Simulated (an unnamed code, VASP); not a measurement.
## Cross-check of NbN between VASP and the unnamed code

One calculation is typed for both programs; each brings its own data sets and cutoff. How far apart do they land?

Main program and level: unnamed code; plane waves, with VASP 6.6.1 beside it; relaxation of cell and atoms at PBE.

## 1. Starting point

Symmetry: P6_3/mmc, No. 194, hexagonal system. Conventional cell: a = 2.996 Å, b = 2.996 Å, c = 5.593 Å, α = 90.00°, β = 90.00°, γ = 120.00°. Nb has 6 N at 2.22 Å nearest. Nearest to N lie 6 Nb at 2.22 Å. Farther neighbours and most contacts between anions are not listed.

Coordinates:

```cif
data_structure
_symmetry_space_group_name_H-M 'P6_3/mmc'
_symmetry_Int_Tables_number 194
_cell_length_a 2.9964
_cell_length_b 2.9964
_cell_length_c 5.5928
_cell_angle_alpha 90.000
_cell_angle_beta 90.000
_cell_angle_gamma 120.000
_cell_volume 43.49
loop_
_atom_site_label
_atom_site_type_symbol
_atom_site_symmetry_multiplicity
_atom_site_Wyckoff_symbol
_atom_site_fract_x
_atom_site_fract_y
_atom_site_fract_z
_atom_site_occupancy
Nb1 Nb 2 c 0.66667 0.33333 0.75000 1
N1 N 2 a 0.00000 0.00000 0.50000 1
```

## 2. VASP: relaxation of cell and atoms, PBE

The relaxed volume is the usual yardstick between codes: its relative difference is about their pressure difference at one cell divided by the bulk modulus.

Lines of VASP's logs that name or quote its potential files are left out.

INCAR reads:

```
SYSTEM = NbN
PREC = Accurate
ENCUT = 520
EDIFF = 1E-06
NELM = 100
ISMEAR = 0
SIGMA = 0.05
LREAL = .FALSE.
ALGO = Normal
GGA = PE
NBANDS = 24
LASPH = .TRUE.
LORBIT = 11
LWAVE = .FALSE.
LCHARG = .FALSE.
KPAR = 8
IBRION = 2
NSW = 50
ISIF = 3
EDIFFG = -0.006
```

POSCAR reads:

```
NbN
1.0
    2.9963781482      0.0000000000      0.0000000000
   -1.4981890741      2.5949395957      0.0000000000
    0.0000000000      0.0000000000      5.5928352494
Nb N
2 2
Direct
    0.6666666667      0.3333333333      0.7500000000
    0.3333333333      0.6666666667      0.2500000000
    0.0000000000      0.0000000000      0.5000000000
    0.0000000000      0.0000000000      0.0000000000
```

KPOINTS reads:

```
Automatic mesh
0
Gamma
14 14 6
0 0 0
```

PAW data sets: Nb_sv and N (PBE family, release 64).

Started as:

```bash
$ mpirun -np 8 vasp_std
```

Numbers of over 12 decimals in the logs are rounded to 6 here.

What it wrote:

```text
[banner, memory and clock lines left out]
running    8 mpi-ranks, on    1 nodes
 distrk:  each k-point on    1 cores,    8 groups
 distr:  one band on    1 cores,    1 groups

 POSCAR found type information on POSCAR NbN
 POSCAR found :  2 types and       4 ions
|                                                                             |
|           W    W    AA    RRRRR   N    N  II  N    N   GGGG   !!!           |
|           W    W   A  A   R    R  NN   N  II  NN   N  G    G  !!!           |
|           W    W  A    A  R    R  N N  N  II  N N  N  G       !!!           |
|           W WW W  AAAAAA  RRRRR   N  N N  II  N  N N  G  GGG   !            |
|           WW  WW  A    A  R   R   N   NN  II  N   NN  G    G                |
|           W    W  A    A  R    R  N    N  II  N    N   GGGG   !!!           |
|                                                                             |
|     For optimal performance we recommend to set                             |
|       NCORE = 2 up to number-of-cores-per-socket                            |
|     NCORE specifies how many cores store one orbital (NPAR=cpu/NCORE).      |
|     This setting can greatly improve the performance of VASP for DFT.       |
|     The default, NCORE=1 might be grossly inefficient on modern             |
|     multi-core architectures or massively parallel machines. Do your        |
|     Unfortunately you need to use the default for GW and RPA                |
|     calculations (for HF NCORE is supported but not extensively tested      |
|     yet).                                                                   |
|                                                                             |

 LDA part: xc-table for (Slater+PW92), standard interpolation
 POSCAR, INCAR and KPOINTS ok, starting setup
 FFT: planning ... GRIDC
 FFT: planning ... GRID_SOFT
 FFT: planning ... GRID
 WAVECAR not read
 entering main loop
       N       E                     dE             d eps       ncg     rms          rms(c)
DAV:   1     0.402682669036E+03    0.40268E+03   -0.20361E+04  4608   0.160E+03
DAV:   2    -0.122159682640E+02   -0.41490E+03   -0.40489E+03  5488   0.602E+02
DAV:   3    -0.462009963188E+02   -0.33985E+02   -0.33318E+02  8216   0.134E+02
DAV:   4    -0.480370895911E+02   -0.18361E+01   -0.18296E+01  6864   0.270E+01
DAV:   5    -0.481194964203E+02   -0.82407E-01   -0.82354E-01  7688   0.561E+00    0.175E+01
DAV:   6    -0.418579383688E+02    0.62616E+01   -0.38518E+01  7064   0.397E+01    0.603E+00
DAV:   7    -0.416872399471E+02    0.17070E+00   -0.29415E+00  7944   0.118E+01    0.370E+00
DAV:   8    -0.416817619992E+02    0.54779E-02   -0.38544E-01  6744   0.395E+00    0.967E-01
DAV:   9    -0.416787765068E+02    0.29855E-02   -0.76221E-02  8632   0.201E+00    0.519E-01
DAV:  10    -0.416788226109E+02   -0.46104E-04   -0.13970E-02  6744   0.104E+00    0.137E-01
DAV:  11    -0.416786595115E+02    0.16310E-03   -0.12873E-03  7120   0.368E-01    0.501E-02
DAV:  12    -0.416786551732E+02    0.43384E-05   -0.41167E-05  7088   0.546E-02    0.284E-02
DAV:  13    -0.416786564396E+02   -0.12664E-05   -0.10395E-05  6152   0.227E-02    0.791E-03
DAV:  14    -0.416786552303E+02    0.12093E-05   -0.43840E-06  5592   0.141E-02    0.235E-03
DAV:  15    -0.416786551115E+02    0.11880E-06   -0.26588E-07  4208   0.575E-03
   1 F= -.41678655E+02 E0= -.41677890E+02  d E =-.416787E+02
 curvature:   0.00 expect dE= 0.000E+00 dE for cont linesearch  0.000E+00
 trial: gam= 0.00000 g(F)=  0.129E-47 g(S)=  0.531E-01 ort = 0.000E+00 (trialstep = 0.100E+01)
 search vector abs. value=  0.531E-01
 bond charge predicted
       N       E                     dE             d eps       ncg     rms          rms(c)
DAV:   1    -0.420753026810E+02   -0.39665E+00   -0.17039E+01  5440   0.474E+01    0.556E+00
DAV:   2    -0.417456871897E+02    0.32962E+00   -0.13007E+00  6408   0.119E+01    0.229E+00
DAV:   3    -0.416322975575E+02    0.11339E+00   -0.43572E-01  7880   0.589E+00    0.900E-01
DAV:   4    -0.416424561654E+02   -0.10159E-01   -0.69734E-02  7112   0.131E+00    0.387E-01
DAV:   5    -0.416489331268E+02   -0.64770E-02   -0.22329E-02  9000   0.947E-01    0.273E-01
DAV:   6    -0.416497609186E+02   -0.82779E-03   -0.22501E-03  6392   0.367E-01    0.780E-02
DAV:   7    -0.416498828276E+02   -0.12191E-03   -0.56872E-04  8208   0.148E-01    0.200E-02
DAV:   8    -0.416498839985E+02   -0.11709E-05   -0.34381E-05  6320   0.442E-02    0.161E-02
DAV:   9    -0.416498808968E+02    0.31017E-05   -0.63203E-06  5736   0.266E-02    0.346E-03
DAV:  10    -0.416498809095E+02   -0.12685E-07   -0.33120E-07  3744   0.752E-03
   2 F= -.41649881E+02 E0= -.41649177E+02  d E =0.287742E-01
 trial-energy change:    0.028774  1 .order    0.030097   -0.053102    0.113297
 step:   0.3297(harm=  0.3191)  dis= 0.00000  next Energy=   -41.687456 (dE=-0.880E-02)
 bond charge predicted
       N       E                     dE             d eps       ncg     rms          rms(c)
DAV:   1    -0.418709735713E+02   -0.22109E+00   -0.75946E+00  5464   0.318E+01    0.341E+00
DAV:   2    -0.417334111221E+02    0.13756E+00   -0.62769E-01  6920   0.805E+00    0.158E+00
DAV:   3    -0.416796746497E+02    0.53736E-01   -0.19289E-01  7832   0.394E+00    0.509E-01
DAV:   4    -0.416842339878E+02   -0.45593E-02   -0.35120E-02  7120   0.811E-01    0.271E-01
DAV:   5    -0.416854836040E+02   -0.12496E-02   -0.25304E-03  7552   0.312E-01    0.209E-01
DAV:   6    -0.416875093101E+02   -0.20257E-02   -0.49907E-03  8568   0.431E-01    0.863E-02
DAV:   7    -0.416875550440E+02   -0.45734E-04   -0.27363E-04  7272   0.143E-01    0.224E-02
DAV:   8    -0.416875700176E+02   -0.14974E-04   -0.34484E-05  7584   0.455E-02    0.503E-03
DAV:   9    -0.416875698735E+02    0.14415E-06   -0.14331E-06  4648   0.869E-03
   3 F= -.41687570E+02 E0= -.41686819E+02  d E =-.891476E-02
 curvature:  -0.16 expect dE=-0.149E-05 dE for cont linesearch -0.124E-05
 trial: gam=-0.01194 g(F)=  0.139E-46 g(S)=  0.936E-05 ort = 0.643E-03 (trialstep = 0.866E+00)
 search vector abs. value=  0.158E-05
 reached required accuracy - stopping structural energy minimisation
```

From OUTCAR (step 2):

```text
ion  position               nearest neighbor table
   1  0.667  0.333  0.750-   3 2.22   4 2.22   3 2.22   4 2.22   3 2.22   4 2.22
   2  0.333  0.667  0.250-   3 2.22   4 2.22   3 2.22   4 2.22   3 2.22   4 2.22
   3  0.000  0.000  0.500-   1 2.22   2 2.22   1 2.22   2 2.22   1 2.22   2 2.22
   4  0.000  0.000  0.000-   1 2.22   2 2.22   1 2.22   2 2.22   1 2.22   2 2.22

  LATTYP: Found a hexagonal cell.
 ALAT       =     2.9963781482
 C/A-ratio  =     1.8665318504

 Subroutine GETGRP returns: Found 24 space group operations
 (whereof 12 operations were pure point group operations)

The static configuration has the point symmetry D_3d.
 The point group associated with its full space group is D_6h.

 Found     96 irreducible k-points:

   k-points           NKPTS =     96   k-points in BZ     NKDIM =     96   number of bands    NBANDS=     24

   dimension x,y,z NGX =    24 NGY =   24 NGZ =   42
   dimension x,y,z NGXF=    48 NGYF=   48 NGZF=   84

   ENCUT  =  520.0 eV  38.22 Ry    6.18 a.u.   5.57  5.57 10.40*2*pi/ulx,y,z

   NELECT =      36.0000    total number of electrons

 k-points in reciprocal lattice and weights: Automatic mesh
   0.00000000  0.00000000  0.00000000       0.001
   0.07142857  0.00000000  0.00000000       0.005
   0.14285714  0.00000000  0.00000000       0.005
   0.21428571 -0.00000000  0.00000000       0.005
   0.28571429  0.00000000  0.00000000       0.005
   0.35714286 -0.00000000  0.00000000       0.005
   0.42857143 -0.00000000  0.00000000       0.005
   0.50000000  0.00000000  0.00000000       0.003
   0.07142857  0.07142857  0.00000000       0.005
[...]
0.28571429  0.28571429  0.50000000       0.005
   0.35714286  0.28571429  0.50000000       0.005

 average (electrostatic) potential at core
       1 -76.3223       2 -76.3223       3 -56.5898       4 -56.5898

 E-fermi :  13.4660

 k-point     1 :       0.0000    0.0000    0.0000
  band No.  band energies     occupation
    ...
     15       9.3983      2.00000
     16      10.5917      2.00000
     17      10.7100      2.00000
     18      12.3971      2.00000
     19      12.3971      2.00000
     20      13.7675      0.00000
     21      13.7675      0.00000
     22      14.0629      0.00000
     23      15.8884      0.00000
     24      16.8780      0.00000

 k-point     2 :       0.0714    0.0000    0.0000
  band No.  band energies     occupation
    ...
     15       9.2377      2.00000
     16      10.4877      2.00000
     17      10.7497      2.00000
     18      11.9471      2.00000
     19      12.5504      2.00000
     20      13.9422      0.00000
     21      14.2012      0.00000
     22      14.5036      0.00000
     23      16.2516      0.00000
     24      16.6987      0.00000

 k-point     3 :       0.1429    0.0000    0.0000
  band No.  band energies     occupation
    ...
     15       8.8462      2.00000
     16      10.2086      2.00000
     17      10.9760      2.00000
     18      11.4238      2.00000
     19      13.0004      2.00000
     20      14.3472      0.00000
     21      15.1500      0.00000
     22      15.1656      0.00000
     23      16.2204      0.00000
     24      16.7854      0.00000

  Total       -0.0194188     -0.0194188     -0.0047196      0.0000000      0.0000000      0.0000000
  in kB       -0.7258840     -0.7258840     -0.1764198      0.0000000      0.0000000      0.0000000
  external PRESSURE =      -0.5427293 kB  Pullay stress =       0.0000000 kB

  energy-cutoff  :      520.00
  volume of cell :       42.86
      direct lattice vectors                 reciprocal lattice vectors
     2.981716770 -0.000000000 -0.000000000     0.335377260  0.193630151  0.000000000
    -1.490858385  2.582242470  0.000000000     0.000000000  0.387260303  0.000000000
     0.000000000  0.000000000  5.566769525     0.000000000  0.000000000  0.179637399

 POSITION                                       TOTAL-FORCE (eV/Angst)
 -----------------------------------------------------------------------------------
      1.49086      0.86075      4.17508         0.000000      0.000000      0.000000
     -0.00000      1.72149      1.39169        -0.000000     -0.000000      0.000000
     -0.00000      0.00000      2.78338        -0.000000      0.000000      0.000000
     -0.00000      0.00000      0.00000        -0.000000      0.000000      0.000000
 -----------------------------------------------------------------------------------
    total drift:                               -0.000000      0.000000     -0.000000

  FREE ENERGIE OF THE ION-ELECTRON SYSTEM (eV)
  ---------------------------------------------------
  free  energy   TOTEN  =       -41.6875698735 eV

  energy  without entropy=      -41.6860689038  energy(sigma->0) =      -41.68681939

 reached required accuracy - stopping structural energy minimisation

 total charge
# of ion       s       p       d       tot
------------------------------------------
    1        2.152   6.062   2.424  10.638
    2        2.152   6.062   2.424  10.638
    3        1.234   2.506   0.000   3.741
    4        1.234   2.506   0.000   3.741
--------------------------------------------------
tot          6.773  17.136   4.849  28.758

[... 3 further parts left out ...]
```

CONTCAR:

```
NbN
   1.00000000000000
     2.9817167698763081   -0.0000000000000000   -0.0000000000000000
    -1.4908583849381540    2.5822424696169795    0.0000000000000000
     0.0000000000000000    0.0000000000000000    5.5667695249414963
  Nb              N
     2     2
Direct
     0.6666666667000030    0.3333333332999970    0.7500000000000000
     0.3333333332999970    0.6666666667000030    0.2500000000000000
     0.0000000000000000    0.0000000000000000    0.5000000000000000
     0.0000000000000000    0.0000000000000000    0.0000000000000000
```

(Continued in part 2 of 2.)

[Lines on the potential files, build, host, timing and source positions are cut from VASP's logs without a mark.]

[Logs are printed without paths, hosts, clocks, repeated set-up lines and the standing remarks that a program may print on its own settings, such as how far it seeks lower states.]

[Hosts, paths, dates, database ids (printed as entryN), source tags and the programs' standing remarks are cut or masked in the printed files.]
